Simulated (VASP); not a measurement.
# ReB2 (P6_3/mmc) in VASP: a series of runs, part 2 of 2

VASP 6.6.1. Earlier steps stand in the parts before.

### Step 3. Single point, r2SCAN (8.80 Å³/atom)

This run uses another cell than the first one, of 8.80 Å³/atom.

Input file POSCAR:

```
ReB2
1.0
    2.8684318179      0.0000000000      0.0000000000
   -1.4342159090      2.4841348233      0.0000000000
    0.0000000000      0.0000000000      7.4102571182
Re B
2 4
Direct
    0.3333333333      0.6666666667      0.2500000000
    0.6666666667      0.3333333333      0.7500000000
    0.3333333333      0.6666666667      0.5478757841
    0.6666666667      0.3333333333      0.0478757841
    0.3333333333      0.6666666667      0.9521242159
    0.6666666667      0.3333333333      0.4521242159
```

Input file INCAR.step1:

```
SYSTEM = ReB2
PREC     = Accurate       ! precision mode
ENCUT    = 520            ! plane-wave cutoff, eV
ISMEAR   = 0              ! smearing method
SIGMA    = 0.1            ! smearing width, eV
LREAL    = .False.        ! projectors in reciprocal space
LASPH    = .True.         ! aspherical terms in the spheres
NELM     = 100            ! most SCF steps
NBANDS   = 22             ! bands
GGA      = PE             ! functional
ALGO     = Normal         ! electronic algorithm
EDIFF    = 1E-4           ! SCF threshold, eV
LWAVE    = .True.         ! write WAVECAR
LCHARG   = .False.        ! write CHGCAR
```

Input file INCAR.step2:

```
SYSTEM = ReB2
PREC     = Accurate       ! precision mode
ENCUT    = 520            ! plane-wave cutoff, eV
EDIFF    = 1E-6           ! SCF threshold, eV
ISMEAR   = 0              ! smearing method
SIGMA    = 0.1            ! smearing width, eV
LREAL    = .False.        ! projectors in reciprocal space
LASPH    = .True.         ! aspherical terms in the spheres
NELM     = 100            ! most SCF steps
ALGO     = Normal         ! electronic algorithm
ISIF     = 2              ! what is computed and relaxed
LWAVE    = .False.        ! write WAVECAR
LCHARG   = .True.         ! write CHGCAR
METAGGA  = R2SCAN         ! meta-GGA
LMIXTAU  = .True.       
LELF     = .True.         ! ELF
LVHAR    = .True.       
NBANDS   = 22             ! bands
ISTART   = 1
```

Input file KPOINTS:

```
Automatic mesh
0
Gamma
  15 15 6
  0 0 0
```

Potentials or basis: VASP PAW PBE potentials, release 64 (Re, B).

The run is started by

```sh
$ cat potpaw_PBE.64/Re/POTCAR potpaw_PBE.64/B/POTCAR > POTCAR
$ cp INCAR.step1 INCAR
$ mpirun -np 1 vasp_std > vasp.out
$ cp INCAR.step2 INCAR
$ mpirun -np 1 vasp_std > vasp.out
```

OUTCAR:

```text
SYSTEM = ReB2
   PREC = Accurate
   ENCUT = 520
   EDIFF = 1E-6
   ISMEAR = 0
   LREAL = .False.
   LASPH = .True.
   NELM = 100
   ISIF = 2
   METAGGA = R2SCAN
   ISTART = 1

 ion  position               nearest neighbor table
   1  0.333  0.667  0.250-   3 2.21   5 2.21   4 2.23   6 2.23   4 2.23   6 2.23   4 2.23   6 2.23

   2  0.667  0.333  0.750-   4 2.21   6 2.21   3 2.23   5 2.23   3 2.23   5 2.23   5 2.23   3 2.23

   3  0.333  0.667  0.548-   6 1.80   6 1.80   6 1.80   1 2.21   2 2.23   2 2.23   2 2.23
   4  0.667  0.333  0.048-   5 1.80   5 1.80   5 1.80   2 2.21   1 2.23   1 2.23   1 2.23
   5  0.333  0.667  0.952-   4 1.80   4 1.80   4 1.80   1 2.21   2 2.23   2 2.23   2 2.23
   6  0.667  0.333  0.452-   3 1.80   3 1.80   3 1.80   2 2.21   1 2.23   1 2.23   1 2.23

  LATTYP: Found a hexagonal cell.
 ALAT       =     2.8684318179
 C/A-ratio  =     2.5833826943

  Lattice vectors:

 A1 = (   2.8684318179,   0.0000000000,   0.0000000000)
 A2 = (  -1.4342159090,   2.4841348233,   0.0000000000)
 A3 = (   0.0000000000,   0.0000000000,   7.4102571182)

Analysis of symmetry for initial positions (statically):
=====================================================================
 Subroutine PRICEL returns:
 Original cell was already a primitive cell.

 Routine SETGRP: Setting up the symmetry group for a
 hexagonal supercell.

 Subroutine GETGRP returns: Found 24 space group operations
 (whereof 12 operations were pure point group operations)
 out of a pool of 24 trial point group operations.

The static configuration has the point symmetry D_3d.
 The point group associated with its full space group is D_6h.

Analysis of symmetry for dynamics (positions and initial velocities):
=====================================================================
 Subroutine PRICEL returns:
 Original cell was already a primitive cell.

 Routine SETGRP: Setting up the symmetry group for a
 hexagonal supercell.

 Subroutine GETGRP returns: Found 24 space group operations
 (whereof 12 operations were pure point group operations)
 out of a pool of 24 trial point group operations.

The dynamic configuration has the point symmetry D_3d.
 The point group associated with its full space group is D_6h.

 Subroutine INISYM returns: Found 24 space group operations
 (whereof 12 operations are pure point group operations),
 and found     1 'primitive' translations

----------------------------------------------------------------------------------------

                                     Primitive cell

  volume of cell :      52.8023

  direct lattice vectors                    reciprocal lattice vectors
     2.868431818  0.000000000  0.000000000     0.348622545  0.201277320  0.000000000
    -1.434215909  2.484134823  0.000000000     0.000000000  0.402554640  0.000000000
     0.000000000  0.000000000  7.410257118     0.000000000  0.000000000  0.134948084

  length of vectors
     2.868431818  2.868431818  7.410257118     0.402554640  0.402554640  0.134948084

  position of ions in fractional coordinates (direct lattice)
     0.333333333  0.666666667  0.250000000
     0.666666667  0.333333333  0.750000000
     0.333333333  0.666666667  0.547875784
     0.666666667  0.333333333  0.047875784
[... 40 lines left out ...]
  0.000000  0.000000  0.000000      1.000000
  0.066667  0.000000  0.000000      6.000000
  0.133333  0.000000  0.000000      6.000000
  0.200000  0.000000  0.000000      6.000000
  0.266667  0.000000  0.000000      6.000000
  0.333333  0.000000  0.000000      6.000000
[... 16 lines left out ...]
  0.333333  0.200000  0.000000     12.000000
  0.400000  0.200000  0.000000      6.000000
 [... further k-points ...]
   k-points           NKPTS =    108   k-points in BZ     NKDIM =    108   number of bands    NBANDS=     22
   number of dos      NEDOS =    301   number of ions     NIONS =      6
   total plane-waves  NPLWV =  32256
   dimension x,y,z NGX =    24 NGY =   24 NGZ =   56
   dimension x,y,z NGXF=    48 NGYF=   48 NGZF=  112
   ions per type =               2   4
   NGX,Y,Z   is equivalent  to a cutoff of  13.91, 13.91, 12.56 a.u.
   NGXF,Y,Z  is equivalent  to a cutoff of  27.82, 27.82, 25.13 a.u.
 SYSTEM =  ReB2
   PREC   = accura    normal or accurate (medium, high low for compatibility)
   ISTART =      1    job   : 0-new  1-cont  2-samecut
   ICHARG =      0    charge: 1-file 2-atom 10-const
   ISPIN  =      1    spin polarized calculation?
   LNONCOLLINEAR =      F non collinear calculations
   LSORBIT =      F    spin-orbit coupling
   LASPH  =      T    aspherical Exc in radial PAW
   ENCUT  =  520.0 eV  38.22 Ry    6.18 a.u.   5.33  5.33 13.78*2*pi/ulx,y,z
   NELM   =    100;   NELMIN=  2; NELMDL=  0     # of ELM steps
   EDIFF  = 0.1E-05   stopping-criterion for ELM
   LREAL  =      F    real-space projection
   EDIFFG = 0.1E-04   stopping-criterion for IOM
   NSW    =      0    number of steps for IOM
   IBRION =     -1    ionic relax: 0-MD 1-quasi-New 2-CG
   NFREE  =      0    steps in history (QN), initial steepest desc. (CG)
   ISIF   =      2    stress and relaxation
   ISYM   =      2    0-nonsym 1-usesym 2-fastsym
   POTIM  = 0.5000    time-step for ionic-motion
   TEBEG  =    0.0;   TEEND  =   0.0 temperature during run
   PSTRESS=    0.0 pullay stress
   NELECT =      26.0000    total number of electrons
   NUPDOWN=      -1.0000    fix difference up-down
   EMIN   =  10.00;   EMAX   =-10.00  energy-range for DOS
   EFERMI =   0.00;   METHOD = LEGACY
   ISMEAR =     0;   SIGMA  =   0.10  broadening in eV -4-tet -1-fermi 0-gaus
   EFERMI_NEDOS =   21; number of points for ismear=-14 and -15
   IALGO  =     38    algorithm
   IMIX   =      4    mixing-type and parameters
     AMIX     =   0.40;   BMIX     =  1.00
     AMIX_MAG =   1.60;   BMIX_MAG =  1.00
  volume/ion in A,a.u.               =       8.80        59.39
  Fermi-wavevector in a.u.,A,eV,Ry     =   1.292751  2.442946 22.738134  1.671206
  Thomas-Fermi vector in A             =   2.424440
   LORBIT       =      0    0 simple, 1 ext, 2 COOP (PROOUT), +10 PAW based schemes
   METAGGA = R2SCAN    functional components
   LHFCALC =     F    Hartree Fock is set to
   AEXX    =    0.0000 exact exchange contribution
   IVDW    =     0    specifies the selected vdW correction
   LEPSILON=     F    determine dielectric tensor
   LRPA    =     F    only Hartree local field effects (RPA)
 non-spin polarized calculation
 Gauss-broadening in eV      SIGMA  =   0.10
  energy-cutoff  :      520.00
  volume of cell :       52.80
 maximum number of plane-waves:      1444
 NGX is ok and might be reduce to    24
   NGX = 11   NGY = 11   NGZ = 27

 number of electron      26.0000000 magnetization

 Free energy of the ion-electron system (eV)
  ---------------------------------------------------
  ext. energy  EPLUGINS =         0.00000000
  ---------------------------------------------------
  free energy    TOTEN  =      -136.85093863 eV

  energy without entropy =     -136.84564957  energy(sigma->0) =     -136.84829410

 E-fermi :   8.2983     XC(G=0): -14.3534

 val. band max:        8.2852652738   @ k =   0.1333   0.0000   0.0000
 cond. band min:       8.3026753916   @ k =   0.2000   0.2000   0.3333
 fundamental gap:      0.0174101178
 Fermi energy:         8.2982745680

 k-point     1 :       0.0000    0.0000    0.0000
  band No.  band energies     occupation
      1      -7.0026      2.00000
      2      -4.6493      2.00000
      3      -2.3919      2.00000
      4       0.8181      2.00000
      5       4.4130      2.00000
      6       4.5430      2.00000
[... 589 lines left out ...]
     21      17.6755      0.00000
     22      17.8025      0.00000

 [... further k-points ...]

------------------------ aborting loop because EDIFF is reached ----------------------------------------

  FORCE on cell =-STRESS in cart. coord.  units (eV):
  Direction    XX          YY          ZZ          XY          YZ          ZX
  --------------------------------------------------------------------------------------
  -------------------------------------------------------------------------------------
  Total        4.2055577      4.2055577      4.5815767     -0.0000000      0.0000000      0.0000000
  in kB      127.6089711    127.6089710    139.0184929     -0.0000000      0.0000000      0.0000000
  external PRESSURE =     131.4121450 kB  Pullay stress =       0.0000000 kB

 VOLUME and BASIS-vectors are now :
 -----------------------------------------------------------------------------
  energy-cutoff  :      520.00
  volume of cell :       52.80
      direct lattice vectors                 reciprocal lattice vectors
     2.868431818  0.000000000  0.000000000     0.348622545  0.201277320  0.000000000
    -1.434215909  2.484134823  0.000000000     0.000000000  0.402554640  0.000000000
     0.000000000  0.000000000  7.410257118     0.000000000  0.000000000  0.134948084

 POSITION                                       TOTAL-FORCE (eV/Angst)
 -----------------------------------------------------------------------------------
     -0.00000      1.65609      1.85256         0.000000     -0.000000      0.000000
      1.43422      0.82804      5.55769        -0.000000     -0.000000      0.000000
     -0.00000      1.65609      4.05990         0.000000      0.000000     -0.035234
      1.43422      0.82804      0.35477        -0.000000      0.000000     -0.035234
     -0.00000      1.65609      7.05549        -0.000000     -0.000000      0.035234
      1.43422      0.82804      3.35036        -0.000000     -0.000000      0.035234
 -----------------------------------------------------------------------------------
    total drift:                               -0.000000      0.000000     -0.000000

  FREE ENERGIE OF THE ION-ELECTRON SYSTEM (eV)
  ---------------------------------------------------
  free  energy   TOTEN  =      -136.8509386259 eV

  energy  without entropy=     -136.8456495674  energy(sigma->0) =     -136.84829410
```

Wall time 7 min (1 thread of Intel Xeon Platinum 8259CL at 2.50GHz (Skylake/Cascade Lake), shared host); peak memory 0.26 GiB.

Results:

* Free energy: -136.8509 eV
* Pressure: 13.1 GPa
* Largest force: 0.035 eV/Å
* Band gap on the k mesh: zero (bands 13 and 14 overlap by 3.18 eV)

Forces in eV/Å, atoms in the order of the input:
```
Re   0.000  0.000  0.000
Re   0.000  0.000  0.000
B    0.000  0.000 -0.035
B    0.000  0.000 -0.035
B    0.000  0.000  0.035
B    0.000  0.000  0.035
```

Levels at points of the mesh, in eV from the Fermi level:
```
           k point  band 9  band 10  band 11  band 12  band 13  band 14  band 15  band 16  band 17  band 18
(0.00, 0.00, 0.00)   -2.51    -2.51    -2.28    -2.28     0.21     0.21     2.65     2.65     4.29     5.55
(0.00, 0.00, 0.50)   -2.85    -2.85    -1.08    -1.08    -1.08    -1.08     4.15     4.15     4.15     4.15
```

Caveat: the cell stands under pressure; the PAW data sets were made with another functional, which shifts forces and pressure a little; spin-orbit coupling is left out, which moves the levels of the heavy elements.

### Step 4. Single point, r2SCAN (9.62 Å³/atom)

This run uses another cell than the first one, of 9.62 Å³/atom.

Input file POSCAR:

```
ReB2
1.0
    2.9682097117      0.0000000000      0.0000000000
   -1.4841048558      2.5705450141      0.0000000000
    0.0000000000      0.0000000000      7.5625334270
Re B
2 4
Direct
    0.3333333333      0.6666666667      0.2500000000
    0.6666666667      0.3333333333      0.7500000000
    0.3333333333      0.6666666667      0.5481386747
    0.6666666667      0.3333333333      0.0481386747
    0.3333333333      0.6666666667      0.9518613253
    0.6666666667      0.3333333333      0.4518613253
```

Input file INCAR.step1:

```
PREC = Accurate
ENCUT = 520
ISMEAR = 0
SIGMA = 0.1
LREAL = F
LASPH = T
NELM = 60
NBANDS = 22
GGA = PE
ALGO = Normal
EDIFF = 1E-4
LWAVE = T
LCHARG = F
```

Input file INCAR.step2:

```
PREC = Accurate
ENCUT = 520
EDIFF = 1E-6
ISMEAR = 0
SIGMA = 0.1
LREAL = F
LASPH = T
NELM = 60
ALGO = Normal
ISIF = 2
LWAVE = F
LCHARG = F
METAGGA = R2SCAN
LMIXTAU = T
NBANDS = 22
ISTART = 1
```

Input file KPOINTS:

```
regular mesh
0
Gamma
  15 15 6
```

The run is started by

```sh
$ cat potpaw_PBE.64/Re/POTCAR potpaw_PBE.64/B/POTCAR > POTCAR
$ cp INCAR.step1 INCAR
$ mpirun -np 1 vasp_std > vasp.out
$ cp INCAR.step2 INCAR
$ mpirun -np 1 vasp_std > vasp.out
```

It took 6.5 min on 1 thread of Intel Xeon Platinum 8259CL at 2.50GHz (Skylake/Cascade Lake), shared host; peak memory 0.26 GiB.

Results (log left out):

- Free energy: -136.7605 eV
- Pressure: -16.8 GPa
- Band gap on the k mesh: zero (bands 13 and 14 overlap by 2.86 eV)

Stress tensor (GPa, compression positive):
```
-17.03   0.00   0.00
  0.00 -17.03   0.00
  0.00   0.00 -16.39
```

Levels at points of the mesh, in eV from the Fermi level:
```
           k point  band 10  band 11  band 12  band 13  band 14  band 15  band 16  band 17
(0.00, 0.00, 0.00)    -2.27    -2.20    -2.20     0.08     0.08     2.48     2.48     4.30
(0.00, 0.00, 0.50)    -2.63    -1.05    -1.05    -1.05    -1.05     3.84     3.84     3.84
```

Caveat: the cell stands under tension; the PAW data sets were made with another functional, which shifts forces and pressure a little; spin-orbit coupling is left out, which moves the levels of the heavy elements.

### Step 5. The runs side by side

| cell | gap on the mesh (eV) | pressure (GPa) | largest force (eV/Å) |
| --- | --- | --- | --- |
| a = 2.834, b = 2.834, c = 7.355 Å, angles 90.0, 90.0, 120.0°, 6 atoms, atomic positions A | none | 26.6 | 0.03 |
| a = 2.868, b = 2.868, c = 7.410 Å, angles 90.0, 90.0, 120.0°, 6 atoms, atomic positions B | none | 13.1 | 0.04 |
| a = 2.968, b = 2.968, c = 7.563 Å, angles 90.0, 90.0, 120.0°, 6 atoms, atomic positions C | none | -16.8 | - |

Alike in all rows: task single point; level r2SCAN; potentials or basis VASP PAW PBE potentials, release 64 (Re, B); no spin polarisation; k mesh 15 × 15 × 6; cutoff (eV) 520; smearing gaussian 0.1 eV.

Caveats: the PAW data sets were made with another functional, which shifts forces and pressure a little; spin-orbit coupling is left out, which moves the levels of the heavy elements; the cell stands under pressure (at least some runs); the cell stands under tension (at least some runs).

Absolute energies hang on the potentials; compare differences alone.
